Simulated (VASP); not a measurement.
# SnF4 (I4mm) in VASP: single point with r2SCAN

Aim: the single point of SnF4 with r2SCAN.

Everything below comes from runs of VASP 6.6.1. Logs are shortened: lines on timing, memory, paths and dates and some standing lists are left out, and cuts for length are marked.

### 1 The cell of the first run

It takes space group I4mm (No. 107, tetragonal). The conventional cell has a = 4.050 Å, b = 4.050 Å, c = 7.930 Å, α = 90.00°, β = 90.00°, γ = 90.00°. Within 2.4 Å of Sn (site symmetry 4mm) lie 6 F at 1.82 to 2.03 Å. F (site symmetry 4mm) has 1 Sn at 1.82 Å within 2.4 Å. F (site symmetry 4mm) has 1 Sn at 1.94 Å within 2.6 Å. F (site symmetry 2mm) has 2 Sn at 2.03 Å and 12 F at 2.76 to 2.91 Å within 3.0 Å.

### 2 Single point, r2SCAN

Input file POSCAR:

```
SnF4
1.0
   -2.0250000000      2.0250000000      3.9650000000
    2.0250000000     -2.0250000000      3.9650000000
    2.0250000000      2.0250000000     -3.9650000000
Sn F
1 4
Direct
    0.0078814628      0.0078814628      0.0000000000
    0.2370000000      0.2370000000      0.0000000000
    0.7630000000      0.7630000000      0.0000000000
    0.5000000000      0.0000000000      0.5000000000
    0.0000000000      0.5000000000      0.5000000000
```

Input file INCAR.step1:

```
PREC = Accurate
ENCUT = 520
ISMEAR = 0
SIGMA = 0.05
LREAL = False
LASPH = True
NELM = 80
NBANDS = 29
GGA = PE
ALGO = Normal
EDIFF = 1E-4
LWAVE = True
LCHARG = False
```

Input file INCAR.step2:

```
PREC = Accurate
ENCUT = 520
EDIFF = 1E-6
ISMEAR = 0
SIGMA = 0.05
LREAL = False
LASPH = True
NELM = 80
ALGO = Normal
ISIF = 2
LWAVE = False
LCHARG = False
METAGGA = R2SCAN
LMIXTAU = True
NBANDS = 29
ISTART = 1
```

Input file KPOINTS:

```
regular mesh
0
Gamma
  8 8 8
```

Potentials or basis: VASP PAW PBE potentials, release 64 (Sn_d, F).

The run is started by

```console
$ cat potpaw_PBE.64/Sn_d/POTCAR potpaw_PBE.64/F/POTCAR > POTCAR
$ cp INCAR.step1 INCAR
$ mpirun -np 1 vasp_std > vasp.out
$ cp INCAR.step2 INCAR
$ mpirun -np 1 vasp_std > vasp.out
```

OUTCAR:

```text
PREC = Accurate
   ENCUT = 520
   EDIFF = 1E-6
   ISMEAR = 0
   LREAL = False
   LASPH = True
   NELM = 80
   ISIF = 2
   METAGGA = R2SCAN
   ISTART = 1

 ion  position               nearest neighbor table
   1  0.008  0.008  0.000-   2 1.82   3 1.94   4 2.03   5 2.03   5 2.03   4 2.03
   2  0.237  0.237  0.000-   1 1.82
   3  0.763  0.763  0.000-   1 1.94
   4  0.500  0.000  0.500-   1 2.03   1 2.03
   5  0.000  0.500  0.500-   1 2.03   1 2.03

  LATTYP: Found a body centered tetragonal cell.
 ALAT       =     4.0500000000
 C/A-ratio  =     1.9580246914

  Lattice vectors:

 A1 = (  -2.0250000000,   2.0250000000,   3.9650000000)
 A2 = (   2.0250000000,  -2.0250000000,   3.9650000000)
 A3 = (   2.0250000000,   2.0250000000,  -3.9650000000)

Analysis of symmetry for initial positions (statically):
=====================================================================
 Subroutine PRICEL returns:
 Original cell was already a primitive cell.

 Routine SETGRP: Setting up the symmetry group for a
 body centered tetragonal supercell.

 Subroutine GETGRP returns: Found  8 space group operations
 (whereof  8 operations were pure point group operations)
 out of a pool of 16 trial point group operations.

The static configuration has the point symmetry C_4v.

Analysis of symmetry for dynamics (positions and initial velocities):
=====================================================================
 Subroutine PRICEL returns:
 Original cell was already a primitive cell.

 Routine SETGRP: Setting up the symmetry group for a
 body centered tetragonal supercell.

 Subroutine GETGRP returns: Found  8 space group operations
 (whereof  8 operations were pure point group operations)
 out of a pool of 16 trial point group operations.

The dynamic configuration has the point symmetry C_4v.

 Subroutine INISYM returns: Found  8 space group operations
 (whereof  8 operations are pure point group operations),
 and found     1 'primitive' translations

----------------------------------------------------------------------------------------

                                     Primitive cell

  volume of cell :      65.0359

  direct lattice vectors                    reciprocal lattice vectors
    -2.025000000  2.025000000  3.965000000     0.000000000  0.246913580  0.126103405
     2.025000000 -2.025000000  3.965000000     0.246913580  0.000000000  0.126103405
     2.025000000  2.025000000 -3.965000000     0.246913580  0.246913580  0.000000000

  length of vectors
     4.891060723  4.891060723  4.891060723     0.277251483  0.277251483  0.349188534

  position of ions in fractional coordinates (direct lattice)
     0.007881463  0.007881463  0.000000000
     0.237000000  0.237000000  0.000000000
     0.763000000  0.763000000  0.000000000
     0.500000000  0.000000000  0.500000000
     0.000000000  0.500000000  0.500000000

  ion indices of the primitive-cell ions
   primitive index   ion index
                 1           1
                 2           2
                 3           3
                 4           4
                 5           5

----------------------------------------------------------------------------------------

 KPOINTS: regular mesh

Automatic generation of k-mesh.
 Grid dimensions read from file:
 generate k-points for:    8    8    8

 Generating k-lattice:

  Cartesian coordinates                     Fractional coordinates (reciprocal lattice)
     0.000000000  0.030864198  0.015762926     0.125000000  0.000000000 -0.000000000
     0.030864198  0.000000000  0.015762926     0.000000000  0.125000000 -0.000000000
     0.030864198  0.030864198  0.000000000     0.000000000  0.000000000  0.125000000

  Length of vectors
     0.034656435  0.034656435  0.043648567

  Shift w.r.t. Gamma in fractional coordinates (k-lattice)
     0.000000000  0.000000000  0.000000000

 Subroutine IBZKPT returns following result:
 ===========================================

 Found     59 irreducible k-points:

 Following reciprocal coordinates:
            Coordinates               Weight
  0.000000  0.000000  0.000000      1.000000
  0.125000 -0.000000  0.000000      8.000000
  0.250000 -0.000000  0.000000      8.000000
  0.375000  0.000000  0.000000      8.000000
  0.500000 -0.000000  0.000000      4.000000
  0.125000  0.125000  0.000000      8.000000
[... 16 lines left out ...]
  0.250000  0.125000  0.125000     16.000000
  0.375000  0.125000  0.125000      8.000000
 [... further k-points ...]
   k-points           NKPTS =     59   k-points in BZ     NKDIM =     59   number of bands    NBANDS=     29
   number of dos      NEDOS =    301   number of ions     NIONS =      5
   total plane-waves  NPLWV =  46656
   dimension x,y,z NGX =    36 NGY =   36 NGZ =   36
   dimension x,y,z NGXF=    72 NGYF=   72 NGZF=   72
   ions per type =               1   4
   NGX,Y,Z   is equivalent  to a cutoff of  12.24, 12.24, 12.24 a.u.
   NGXF,Y,Z  is equivalent  to a cutoff of  24.47, 24.47, 24.47 a.u.
 SYSTEM =  unknown system
   PREC   = accura    normal or accurate (medium, high low for compatibility)
   ISTART =      1    job   : 0-new  1-cont  2-samecut
   ICHARG =      0    charge: 1-file 2-atom 10-const
   ISPIN  =      1    spin polarized calculation?
   LNONCOLLINEAR =      F non collinear calculations
   LSORBIT =      F    spin-orbit coupling
   LASPH  =      T    aspherical Exc in radial PAW
   ENCUT  =  520.0 eV  38.22 Ry    6.18 a.u.   9.09  9.09  9.09*2*pi/ulx,y,z
   NELM   =     80;   NELMIN=  2; NELMDL=  0     # of ELM steps
   EDIFF  = 0.1E-05   stopping-criterion for ELM
   LREAL  =      F    real-space projection
   EDIFFG = 0.1E-04   stopping-criterion for IOM
   NSW    =      0    number of steps for IOM
   IBRION =     -1    ionic relax: 0-MD 1-quasi-New 2-CG
   NFREE  =      0    steps in history (QN), initial steepest desc. (CG)
   ISIF   =      2    stress and relaxation
   ISYM   =      2    0-nonsym 1-usesym 2-fastsym
   POTIM  = 0.5000    time-step for ionic-motion
   TEBEG  =    0.0;   TEEND  =   0.0 temperature during run
   PSTRESS=    0.0 pullay stress
   NELECT =      42.0000    total number of electrons
   NUPDOWN=      -1.0000    fix difference up-down
   EMIN   =  10.00;   EMAX   =-10.00  energy-range for DOS
   EFERMI =   0.00;   METHOD = LEGACY
   ISMEAR =     0;   SIGMA  =   0.05  broadening in eV -4-tet -1-fermi 0-gaus
   EFERMI_NEDOS =   21; number of points for ismear=-14 and -15
   IALGO  =     38    algorithm
   IMIX   =      4    mixing-type and parameters
     AMIX     =   0.40;   BMIX     =  1.00
     AMIX_MAG =   1.60;   BMIX_MAG =  1.00
  volume/ion in A,a.u.               =      13.01        87.78
  Fermi-wavevector in a.u.,A,eV,Ry     =   1.415056  2.674067 27.244067  2.002382
  Thomas-Fermi vector in A             =   2.536534
   LORBIT       =      0    0 simple, 1 ext, 2 COOP (PROOUT), +10 PAW based schemes
   METAGGA = R2SCAN    functional components
   LHFCALC =     F    Hartree Fock is set to
   AEXX    =    0.0000 exact exchange contribution
   IVDW    =     0    specifies the selected vdW correction
   LEPSILON=     F    determine dielectric tensor
   LRPA    =     F    only Hartree local field effects (RPA)
 non-spin polarized calculation
 Gauss-broadening in eV      SIGMA  =   0.05
  energy-cutoff  :      520.00
  volume of cell :       65.04
 maximum number of plane-waves:      1784
   NGX = 19   NGY = 19   NGZ = 19

 number of electron      42.0000036 magnetization

 Free energy of the ion-electron system (eV)
  ---------------------------------------------------
  ext. energy  EPLUGINS =         0.00000000
  ---------------------------------------------------
  free energy    TOTEN  =       -49.95975282 eV

  energy without entropy =      -49.95975282  energy(sigma->0) =      -49.95975282

 E-fermi :  -0.1929     XC(G=0): -10.3383

 val. band max:       -0.5293772850   @ k =   0.5000   0.5000   0.0000
 cond. band min:       3.7211146861   @ k =   0.0000   0.0000   0.0000
 fundamental gap:      4.2504919711
 Fermi energy:        -0.1928503409

 k-point     1 :       0.0000    0.0000    0.0000
  band No.  band energies     occupation
      1     -23.9901      2.00000
      2     -23.9510      2.00000
      3     -23.2932      2.00000
      4     -21.4581      2.00000
      5     -20.0436      2.00000
      6     -19.8816      2.00000
[... 21 lines left out ...]
     28      16.4744      0.00000
     29      16.7321      0.00000

 k-point     2 :       0.1250   -0.0000    0.0000
  band No.  band energies     occupation
      1     -23.9752      2.00000
      2     -23.8884      2.00000
      3     -23.2805      2.00000
      4     -21.4752      2.00000
      5     -20.0464      2.00000
      6     -19.8841      2.00000
[... 21 lines left out ...]
     28      16.3199      0.00000
     29      16.7844      0.00000

 k-point     3 :       0.2500   -0.0000    0.0000
  band No.  band energies     occupation
      1     -23.9714      2.00000
      2     -23.6885      2.00000
      3     -23.2488      2.00000
      4     -21.5183      2.00000
      5     -20.0530      2.00000
      6     -19.8903      2.00000
[... 21 lines left out ...]
     28      16.3901      0.00000
     29      16.9144      0.00000

 k-point     4 :       0.3750    0.0000    0.0000
  band No.  band energies     occupation
      1     -23.9709      2.00000
      2     -23.4516      2.00000
      3     -23.2157      2.00000
      4     -21.5639      2.00000
      5     -20.0597      2.00000
      6     -19.8967      2.00000
[... 21 lines left out ...]
     28      16.7774      0.00000
     29      17.0523      0.00000

 k-point     5 :       0.5000   -0.0000    0.0000
  band No.  band energies     occupation
      1     -23.9707      2.00000
      2     -23.3377      2.00000
      3     -23.2030      2.00000
      4     -21.5835      2.00000
      5     -20.0624      2.00000
      6     -19.9001      2.00000
[... 21 lines left out ...]
     28      17.1109      0.00000
     29      17.1122      0.00000
[... 510 lines left out ...]
     28      16.6236      0.00000
     29      16.8234      0.00000

 k-point    22 :       0.1250    0.1250    0.1250
  band No.  band energies     occupation
      1     -23.7068      2.00000
      2     -23.6692      2.00000
      3     -23.2359      2.00000
      4     -21.5373      2.00000
      5     -20.0627      2.00000
      6     -19.8942      2.00000
[... 21 lines left out ...]
     28      16.0622      0.00000
     29      17.1364      0.00000

 k-point    23 :       0.2500    0.1250    0.1250
  band No.  band energies     occupation
      1     -23.6901      2.00000
      2     -23.4476      2.00000
      3     -23.2119      2.00000
      4     -21.5691      2.00000
      5     -20.0693      2.00000
      6     -19.9573      2.00000
[... 21 lines left out ...]
     28      16.2095      0.00000
     29      17.3775      0.00000

 k-point    24 :       0.3750    0.1250    0.1250
  band No.  band energies     occupation
      1     -23.6903      2.00000
      2     -23.3299      2.00000
      3     -23.2061      2.00000
      4     -21.5829      2.00000
      5     -20.0932      2.00000
      6     -20.0721      2.00000
[... 21 lines left out ...]
     28      16.4589      0.00000
     29      17.3725      0.00000

 [... further k-points ...]

------------------------ aborting loop because EDIFF is reached ----------------------------------------

  FORCE on cell =-STRESS in cart. coord.  units (eV):
  Direction    XX          YY          ZZ          XY          YZ          ZX
  --------------------------------------------------------------------------------------
  -------------------------------------------------------------------------------------
  Total        1.0762117      1.0762117      2.5901941      0.0000000      0.0000000      0.0000000
  in kB       26.5127673     26.5127673     63.8101347      0.0000000      0.0000000      0.0000000
  external PRESSURE =      38.9452231 kB  Pullay stress =       0.0000000 kB

 VOLUME and BASIS-vectors are now :
 -----------------------------------------------------------------------------
  energy-cutoff  :      520.00
  volume of cell :       65.04
      direct lattice vectors                 reciprocal lattice vectors
    -2.025000000  2.025000000  3.965000000     0.000000000  0.246913580  0.126103405
     2.025000000 -2.025000000  3.965000000     0.246913580  0.000000000  0.126103405
     2.025000000  2.025000000 -3.965000000     0.246913580  0.246913580  0.000000000

 POSITION                                       TOTAL-FORCE (eV/Angst)
 -----------------------------------------------------------------------------------
      0.00000      0.00000      0.06250         0.000000      0.000000     -3.195268
      0.00000      0.00000      1.87941         0.000000      0.000000      2.422984
      0.00000      0.00000      6.05059        -0.000000     -0.000000      0.730821
      0.00000      2.02500      0.00000        -0.000000     -0.000000      0.020732
      2.02500      0.00000      0.00000        -0.000000     -0.000000      0.020732
 -----------------------------------------------------------------------------------
    total drift:                               -0.000003     -0.000003     -0.011573

  FREE ENERGIE OF THE ION-ELECTRON SYSTEM (eV)
  ---------------------------------------------------
  free  energy   TOTEN  =       -49.9597528223 eV

  energy  without entropy=      -49.9597528223  energy(sigma->0) =      -49.95975282
```

It took 5.2 min on 1 thread of Intel Xeon Platinum 8259CL at 2.50GHz (Skylake/Cascade Lake), shared host; peak memory 0.27 GiB.

Results:

```
Free energy            : -49.9598 eV
Pressure               : 3.9 GPa
Largest force          : 3.195 eV/Å
Band gap on the k mesh : 4.25 eV (least direct gap 4.46 eV)
```

Forces on the atoms (eV/Å):
```
Sn   0.000  0.000 -3.195
F    0.000  0.000  2.423
F    0.000  0.000  0.731
F    0.000  0.000  0.021
F    0.000  0.000  0.021
```

Caveat: the cell differs from its parent crystal (all Sn atoms moved +0.062 Å, as atom 1 towards its neighbour atom 2 (F) at 1.879 Å); the cell stands under pressure; the PAW data sets were made with another functional, which shifts forces and pressure a little; spin-orbit coupling is left out, which moves the levels of the heavy elements. A k mesh can miss the band edges.
